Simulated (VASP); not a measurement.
# TiTeS (P3m1) in VASP: a series of runs

TiTeS is run at these levels: PBEsol; tasks: single point.

All numbers are computed with VASP 6.6.1; they aren't measurements. Logs are shortened: lines on timing, memory, paths and dates and some standing lists are left out, and cuts for length are marked.

### Step 1. The cell of the first run

It takes space group P3m1 (No. 156, trigonal). The conventional cell has a = 3.603 Å, b = 3.603 Å, c = 6.526 Å, α = 90.00°, β = 90.00°, γ = 120.00°. Within 3.2 Å of Ti (site symmetry 3m) lie 3 S at 2.41 Å and 3 Te at 2.80 Å. Within 3.8 Å of Te (site symmetry 3m) lie 3 Ti at 2.80 Å and 6 Te at 3.60 Å and 3 S at 3.72 Å. Within 3.2 Å of S (site symmetry 3m) lie 3 Ti at 2.41 Å.

### Step 2. Single point, PBEsol

The input, INCAR:

```
  ALGO = Normal
  EDIFF = 1E-6
  ENCUT = 500
  GGA = PS
  GGA_COMPAT = False
  ISIF = 2
  ISMEAR = -1
  LASPH = True
  LCHARG = False
  LREAL = False
  LWAVE = False
  NBANDS = 19
  NELM = 120
  PREC = Accurate
  SIGMA = 0.05
```

The input, KPOINTS:

```
k-points
0
Gamma
  6 6 4
```

The input, POSCAR:

```
TiTeS
1.0
    3.6035000000      0.0000000000      0.0000000000
   -1.8017500000      3.1207200000      0.0000000000
    0.0000000000      0.0000000000      6.5255900000
Ti Te S
1 1 1
Direct
    0.3333333333      0.6666666667      0.0332700000
    0.0000000000      0.0000000000      0.7470100000
    0.6666666667      0.3333333333      0.2197200000
```

Potentials or basis: VASP PAW PBE potentials, release 64 (Ti_sv, Te, S).

Launch:

```sh
$ cat potpaw_PBE.64/Ti_sv/POTCAR potpaw_PBE.64/Te/POTCAR potpaw_PBE.64/S/POTCAR > POTCAR
$ mpirun -np 1 vasp_std > vasp.out
```

OUTCAR:

```text
EDIFF = 1E-6
   ENCUT = 500
   GGA = PS
   ISIF = 2
   ISMEAR = -1
   LASPH = True
   LREAL = False
   NELM = 120
   PREC = Accurate

 ion  position               nearest neighbor table
   1  0.333  0.667  0.033-   3 2.41   3 2.41   3 2.41   2 2.80   2 2.80   2 2.80
   2  0.000  0.000  0.747-   1 2.80   1 2.80   1 2.80
   3  0.667  0.333  0.220-   1 2.41   1 2.41   1 2.41

  LATTYP: Found a hexagonal cell.
 ALAT       =     3.6035000000
 C/A-ratio  =     1.8109032885

  Lattice vectors:

 A1 = (   3.6035000000,   0.0000000000,   0.0000000000)
 A2 = (  -1.8017500000,   3.1207200000,   0.0000000000)
 A3 = (   0.0000000000,   0.0000000000,   6.5255900000)

Analysis of symmetry for initial positions (statically):
=====================================================================
 Subroutine PRICEL returns:
 Original cell was already a primitive cell.

 Routine SETGRP: Setting up the symmetry group for a
 hexagonal supercell.

 Subroutine GETGRP returns: Found  6 space group operations
 (whereof  6 operations were pure point group operations)
 out of a pool of 24 trial point group operations.

The static configuration has the point symmetry C_3v.

Analysis of symmetry for dynamics (positions and initial velocities):
=====================================================================
 Subroutine PRICEL returns:
 Original cell was already a primitive cell.

 Routine SETGRP: Setting up the symmetry group for a
 hexagonal supercell.

 Subroutine GETGRP returns: Found  6 space group operations
 (whereof  6 operations were pure point group operations)
 out of a pool of 24 trial point group operations.

The dynamic configuration has the point symmetry C_3v.

 Subroutine INISYM returns: Found  6 space group operations
 (whereof  6 operations are pure point group operations),
 and found     1 'primitive' translations

----------------------------------------------------------------------------------------

                                     Primitive cell

  volume of cell :      73.3836

  direct lattice vectors                    reciprocal lattice vectors
     3.603500000  0.000000000  0.000000000     0.277507978  0.160219437  0.000000000
    -1.801750000  3.120720000  0.000000000     0.000000000  0.320438873  0.000000000
     0.000000000  0.000000000  6.525590000     0.000000000  0.000000000  0.153242849

  length of vectors
     3.603500000  3.603497798  6.525590000     0.320438677  0.320438873  0.153242849

  position of ions in fractional coordinates (direct lattice)
     0.333333333  0.666666667  0.033270000
     0.000000000  0.000000000  0.747010000
     0.666666667  0.333333333  0.219720000

  ion indices of the primitive-cell ions
   primitive index   ion index
                 1           1
                 2           2
                 3           3

----------------------------------------------------------------------------------------

 KPOINTS: k-points

Automatic generation of k-mesh.
 Grid dimensions read from file:
 generate k-points for:    6    6    4

 Generating k-lattice:

  Cartesian coordinates                     Fractional coordinates (reciprocal lattice)
     0.046251330  0.026703239  0.000000000     0.166666667 -0.000000000  0.000000000
     0.000000000  0.053406479  0.000000000     0.000000000  0.166666667  0.000000000
     0.000000000  0.000000000  0.038310712     0.000000000  0.000000000  0.250000000

  Length of vectors
     0.053406446  0.053406479  0.038310712

  Shift w.r.t. Gamma in fractional coordinates (k-lattice)
     0.000000000  0.000000000  0.000000000

 Subroutine IBZKPT returns following result:
 ===========================================

 Found     24 irreducible k-points:

 Following reciprocal coordinates:
            Coordinates               Weight
  0.000000  0.000000  0.000000      1.000000
  0.166667 -0.000000  0.000000      6.000000
  0.333333  0.000000  0.000000      6.000000
  0.500000  0.000000  0.000000      3.000000
  0.166667  0.166667  0.000000      6.000000
  0.333333  0.166667  0.000000     12.000000
[... 16 lines left out ...]
  0.333333  0.166667  0.500000     12.000000
  0.333333  0.333333  0.500000      2.000000
   k-points           NKPTS =     24   k-points in BZ     NKDIM =     24   number of bands    NBANDS=     19
   number of dos      NEDOS =    301   number of ions     NIONS =      3
   total plane-waves  NPLWV =  37632
   dimension x,y,z NGX =    28 NGY =   28 NGZ =   48
   dimension x,y,z NGXF=    56 NGYF=   56 NGZF=   96
   ions per type =               1   1   1
   NGX,Y,Z   is equivalent  to a cutoff of  12.92, 12.92, 12.23 a.u.
   NGXF,Y,Z  is equivalent  to a cutoff of  25.84, 25.84, 24.46 a.u.
 SYSTEM =  unknown system
   PREC   = accura    normal or accurate (medium, high low for compatibility)
   ISTART =      0    job   : 0-new  1-cont  2-samecut
   ICHARG =      2    charge: 1-file 2-atom 10-const
   ISPIN  =      1    spin polarized calculation?
   LNONCOLLINEAR =      F non collinear calculations
   LSORBIT =      F    spin-orbit coupling
   LASPH  =      T    aspherical Exc in radial PAW
   ENCUT  =  500.0 eV  36.75 Ry    6.06 a.u.   6.57  6.57 11.90*2*pi/ulx,y,z
   NELM   =    120;   NELMIN=  2; NELMDL= -5     # of ELM steps
   EDIFF  = 0.1E-05   stopping-criterion for ELM
   LREAL  =      F    real-space projection
   EDIFFG = 0.1E-04   stopping-criterion for IOM
   NSW    =      0    number of steps for IOM
   IBRION =     -1    ionic relax: 0-MD 1-quasi-New 2-CG
   NFREE  =      0    steps in history (QN), initial steepest desc. (CG)
   ISIF   =      2    stress and relaxation
   ISYM   =      2    0-nonsym 1-usesym 2-fastsym
   POTIM  = 0.5000    time-step for ionic-motion
   TEBEG  =    0.0;   TEEND  =   0.0 temperature during run
   PSTRESS=    0.0 pullay stress
   NELECT =      24.0000    total number of electrons
   NUPDOWN=      -1.0000    fix difference up-down
   EMIN   =  10.00;   EMAX   =-10.00  energy-range for DOS
   EFERMI =   0.00;   METHOD = LEGACY
   ISMEAR =    -1;   SIGMA  =   0.05  broadening in eV -4-tet -1-fermi 0-gaus
   EFERMI_NEDOS =   21; number of points for ismear=-14 and -15
   IALGO  =     38    algorithm
   IMIX   =      4    mixing-type and parameters
     AMIX     =   0.40;   BMIX     =  1.00
     AMIX_MAG =   1.60;   BMIX_MAG =  1.00
  volume/ion in A,a.u.               =      24.46       165.07
  Fermi-wavevector in a.u.,A,eV,Ry     =   1.127921  2.131463 17.309426  1.272207
  Thomas-Fermi vector in A             =   2.264610
   LORBIT       =      0    0 simple, 1 ext, 2 COOP (PROOUT), +10 PAW based schemes
   GGA     = PS    functional components
   LHFCALC =     F    Hartree Fock is set to
   AEXX    =    0.0000 exact exchange contribution
   IVDW    =     0    specifies the selected vdW correction
   LEPSILON=     F    determine dielectric tensor
   LRPA    =     F    only Hartree local field effects (RPA)
 non-spin polarized calculation
  energy-cutoff  :      500.00
  volume of cell :       73.38
 maximum number of plane-waves:      1907
 NGX is ok and might be reduce to    28
   NGX = 13   NGY = 13   NGZ = 23

 number of electron      24.0000001 magnetization

 Free energy of the ion-electron system (eV)
  ---------------------------------------------------
  ext. energy  EPLUGINS =         0.00000000
  ---------------------------------------------------
  free energy    TOTEN  =       -19.35734759 eV

  energy without entropy =      -19.34570954  energy(sigma->0) =      -19.35152857

 E-fermi :   5.6947     XC(G=0):  -9.7140

 val. band max:        5.6569099034   @ k =   0.5000   0.0000   0.5000
 cond. band min:       5.7315094975   @ k =   0.5000   0.0000   0.2500
 fundamental gap:      0.0745995941
 Fermi energy:         5.6947273164

 k-point     1 :       0.0000    0.0000    0.0000
  band No.  band energies     occupation
      1     -51.7938      2.00000
      2     -28.1354      2.00000
      3     -28.1354      2.00000
      4     -28.1092      2.00000
      5      -7.8279      2.00000
      6      -6.0605      2.00000
[... 11 lines left out ...]
     18      10.1652      0.00000
     19      12.0084      0.00000

 k-point     2 :       0.1667   -0.0000    0.0000
  band No.  band energies     occupation
      1     -51.7923      2.00000
      2     -28.1547      2.00000
      3     -28.1398      2.00000
      4     -28.1053      2.00000
      5      -7.6015      2.00000
      6      -5.8444      2.00000
[... 11 lines left out ...]
     18      11.1865      0.00000
     19      12.6600      0.00000

 k-point     3 :       0.3333    0.0000    0.0000
  band No.  band energies     occupation
      1     -51.7893      2.00000
      2     -28.1927      2.00000
      3     -28.1485      2.00000
      4     -28.0978      2.00000
      5      -7.1324      2.00000
      6      -5.2488      2.00000
[... 11 lines left out ...]
     18      11.4101      0.00000
     19      11.8849      0.00000

 k-point     4 :       0.5000    0.0000    0.0000
  band No.  band energies     occupation
      1     -51.7878      2.00000
      2     -28.2116      2.00000
      3     -28.1529      2.00000
      4     -28.0941      2.00000
      5      -6.8951      2.00000
      6      -4.7901      2.00000
[... 11 lines left out ...]
     18      11.0080      0.00000
     19      11.5125      0.00000

 k-point     5 :       0.1667    0.1667    0.0000
  band No.  band energies     occupation
      1     -51.7901      2.00000
      2     -28.1796      2.00000
      3     -28.1500      2.00000
      4     -28.0997      2.00000
      5      -7.2531      2.00000
      6      -5.4284      2.00000
[... 11 lines left out ...]
     18      12.0621      0.00000
     19      12.8159      0.00000
[... 334 lines left out ...]
      2     -28.2116      2.00000
      3     -28.1529      2.00000
      4     -28.0941      2.00000
      5      -6.8931      2.00000
      6      -4.7778      2.00000
[... 11 lines left out ...]
     18      10.1550      0.00000
     19      10.8143      0.00000

 k-point    22 :       0.1667    0.1667    0.5000
  band No.  band energies     occupation
      1     -51.7901      2.00000
      2     -28.1796      2.00000
      3     -28.1500      2.00000
      4     -28.0997      2.00000
      5      -7.2104      2.00000
      6      -5.5164      2.00000
[... 11 lines left out ...]
     18      12.4727      0.00000
     19      12.8798      0.00000

 k-point    23 :       0.3333    0.1667    0.5000
  band No.  band energies     occupation
      1     -51.7878      2.00000
      2     -28.2019      2.00000
      3     -28.1627      2.00000
      4     -28.0941      2.00000
      5      -6.8980      2.00000
      6      -4.8114      2.00000
[... 11 lines left out ...]
     18      11.0431      0.00000
     19      12.0298      0.00000

 k-point    24 :       0.3333    0.3333    0.5000
  band No.  band energies     occupation
      1     -51.7871      2.00000
      2     -28.1919      2.00000
      3     -28.1843      2.00000
      4     -28.0923      2.00000
      5      -6.7983      2.00000
      6      -4.5245      2.00000
[... 11 lines left out ...]
     18      11.8211      0.00000
     19      11.9091      0.00000

------------------------ aborting loop because EDIFF is reached ----------------------------------------

  FORCE on cell =-STRESS in cart. coord.  units (eV):
  Direction    XX          YY          ZZ          XY          YZ          ZX
  --------------------------------------------------------------------------------------
  -------------------------------------------------------------------------------------
  Total       -1.4802786     -1.4802762     -0.6516055     -0.0000000      0.0000000      0.0000000
  in kB      -32.3187784    -32.3187258    -14.2264382     -0.0000000      0.0000000      0.0000000
  external PRESSURE =     -26.2879808 kB  Pullay stress =       0.0000000 kB

 VOLUME and BASIS-vectors are now :
 -----------------------------------------------------------------------------
  energy-cutoff  :      500.00
  volume of cell :       73.38
      direct lattice vectors                 reciprocal lattice vectors
     3.603500000  0.000000000  0.000000000     0.277507978  0.160219437  0.000000000
    -1.801750000  3.120720000  0.000000000     0.000000000  0.320438873  0.000000000
     0.000000000  0.000000000  6.525590000     0.000000000  0.000000000  0.153242849

 POSITION                                       TOTAL-FORCE (eV/Angst)
 -----------------------------------------------------------------------------------
     -0.00000      2.08048      0.21711        -0.000000     -0.000000      0.128182
      0.00000      0.00000      4.87468         0.000000      0.000000      0.029194
      1.80175      1.04024      1.43380         0.000000      0.000000     -0.157376
 -----------------------------------------------------------------------------------
    total drift:                                0.000000      0.000005     -0.000262

  FREE ENERGIE OF THE ION-ELECTRON SYSTEM (eV)
  ---------------------------------------------------
  free  energy   TOTEN  =       -19.3573475930 eV

  energy  without entropy=      -19.3457095416  energy(sigma->0) =      -19.35152857
```

Wall time 43 s (1 thread of Intel Xeon 8481C, shared host); peak memory 0.2 GiB.

What came out:

```
Free energy            : -19.3573 eV
Pressure               : -2.6 GPa
Largest force          : 0.157 eV/Å
Band gap on the k mesh : zero (bands 12 and 13 overlap by 0.26 eV)
```

Forces in eV/Å, atoms in the order of the input:
```
Ti   0.000  0.000  0.128
Te   0.000  0.000  0.029
S    0.000  0.000 -0.157
```

Stress tensor (GPa, compression positive):
```
-3.23  0.00  0.00
 0.00 -3.23  0.00
 0.00  0.00 -1.42
```

Levels at points of the mesh, in eV from the Fermi level:
```tsv
k point	band 9	band 10	band 11	band 12	band 13	band 14	band 15	band 16
(0.00, 0.00, 0.00)	-3.10	-1.05	0.22	0.22	0.93	0.93	1.02	3.37
(0.50, 0.00, 0.00)	-3.20	-3.05	-2.32	-0.96	0.09	1.09	1.32	2.70
(0.00, 0.00, 0.50)	-3.09	-2.66	0.21	0.21	0.84	0.84	1.19	3.53
(0.50, 0.00, 0.50)	-3.08	-2.89	-1.78	-0.86	-0.04	1.10	1.27	2.93
```

Caveat: the PAW data sets were made with another functional, which shifts forces and pressure a little; spin-orbit coupling is left out, which moves the levels of the heavy elements; this functional lacks dispersion, which binds layers or chains, so the pressure and a relaxed spacing across them are unreliable.

### Step 3. Single point, PBEsol

The input, INCAR:

```
SYSTEM = TiTeS
  PREC = Accurate
  ENCUT = 500
  EDIFF = 1E-6
  ISMEAR = -1
  SIGMA = 0.05
  LREAL = .False.
  LASPH = .True.
  NELM = 120
  ALGO = Normal
  ISIF = 2
  LWAVE = .False.
  LCHARG = .True.
  GGA = PS
  LELF = .True.
  LVHAR = .True.
  NBANDS = 19
  GGA_COMPAT = .False.
```

The input, KPOINTS:

```
Automatic mesh
0
Gamma
  6 6 4
  0 0 0
```

POSCAR is that of step 2.

Potentials or basis: VASP PAW PBE potentials, release 64 (Ti_sv, Te, S).

Launch:

```sh
$ cat potpaw_PBE.64/Ti_sv/POTCAR potpaw_PBE.64/Te/POTCAR potpaw_PBE.64/S/POTCAR > POTCAR
$ mpirun -np 1 vasp_std > vasp.out
```

It took 77 s on 1 thread of Intel Xeon 8481C, shared host; peak memory 0.2 GiB.

It converged, with:

```
Free energy            : -19.3573 eV
Pressure               : -2.6 GPa
Largest force          : 0.157 eV/Å
Band gap on the k mesh : zero (bands 12 and 13 overlap by 0.26 eV)
```

Forces in eV/Å, atoms in the order of the input:
```
Ti   0.000  0.000  0.128
Te   0.000  0.000  0.029
S    0.000  0.000 -0.157
```

Stress tensor (GPa, compression positive):
```
-3.23  0.00  0.00
 0.00 -3.23  0.00
 0.00  0.00 -1.42
```

Levels at points of the mesh, in eV from the Fermi level:
| k point | band 8 | band 9 | band 10 | band 11 | band 12 | band 13 | band 14 | band 15 | band 16 | band 17 |
| --- | --- | --- | --- | --- | --- | --- | --- | --- | --- | --- |
| (0.00, 0.00, 0.00) | -3.10 | -3.10 | -1.05 | 0.22 | 0.22 | 0.93 | 0.93 | 1.02 | 3.37 | 3.37 |
| (0.50, 0.00, 0.00) | -4.24 | -3.20 | -3.05 | -2.32 | -0.96 | 0.09 | 1.09 | 1.32 | 2.70 | 3.19 |
| (0.00, 0.00, 0.50) | -3.09 | -3.09 | -2.66 | 0.21 | 0.21 | 0.84 | 0.84 | 1.19 | 3.53 | 3.53 |
| (0.50, 0.00, 0.50) | -4.64 | -3.08 | -2.89 | -1.78 | -0.86 | -0.04 | 1.10 | 1.27 | 2.93 | 3.14 |

Caveat: the PAW data sets were made with another functional, which shifts forces and pressure a little; spin-orbit coupling is left out, which moves the levels of the heavy elements; this functional lacks dispersion, which binds layers or chains, so the pressure and a relaxed spacing across them are unreliable.

The gap in the log of VASP goes by the Fermi energy; the results here count the filled bands.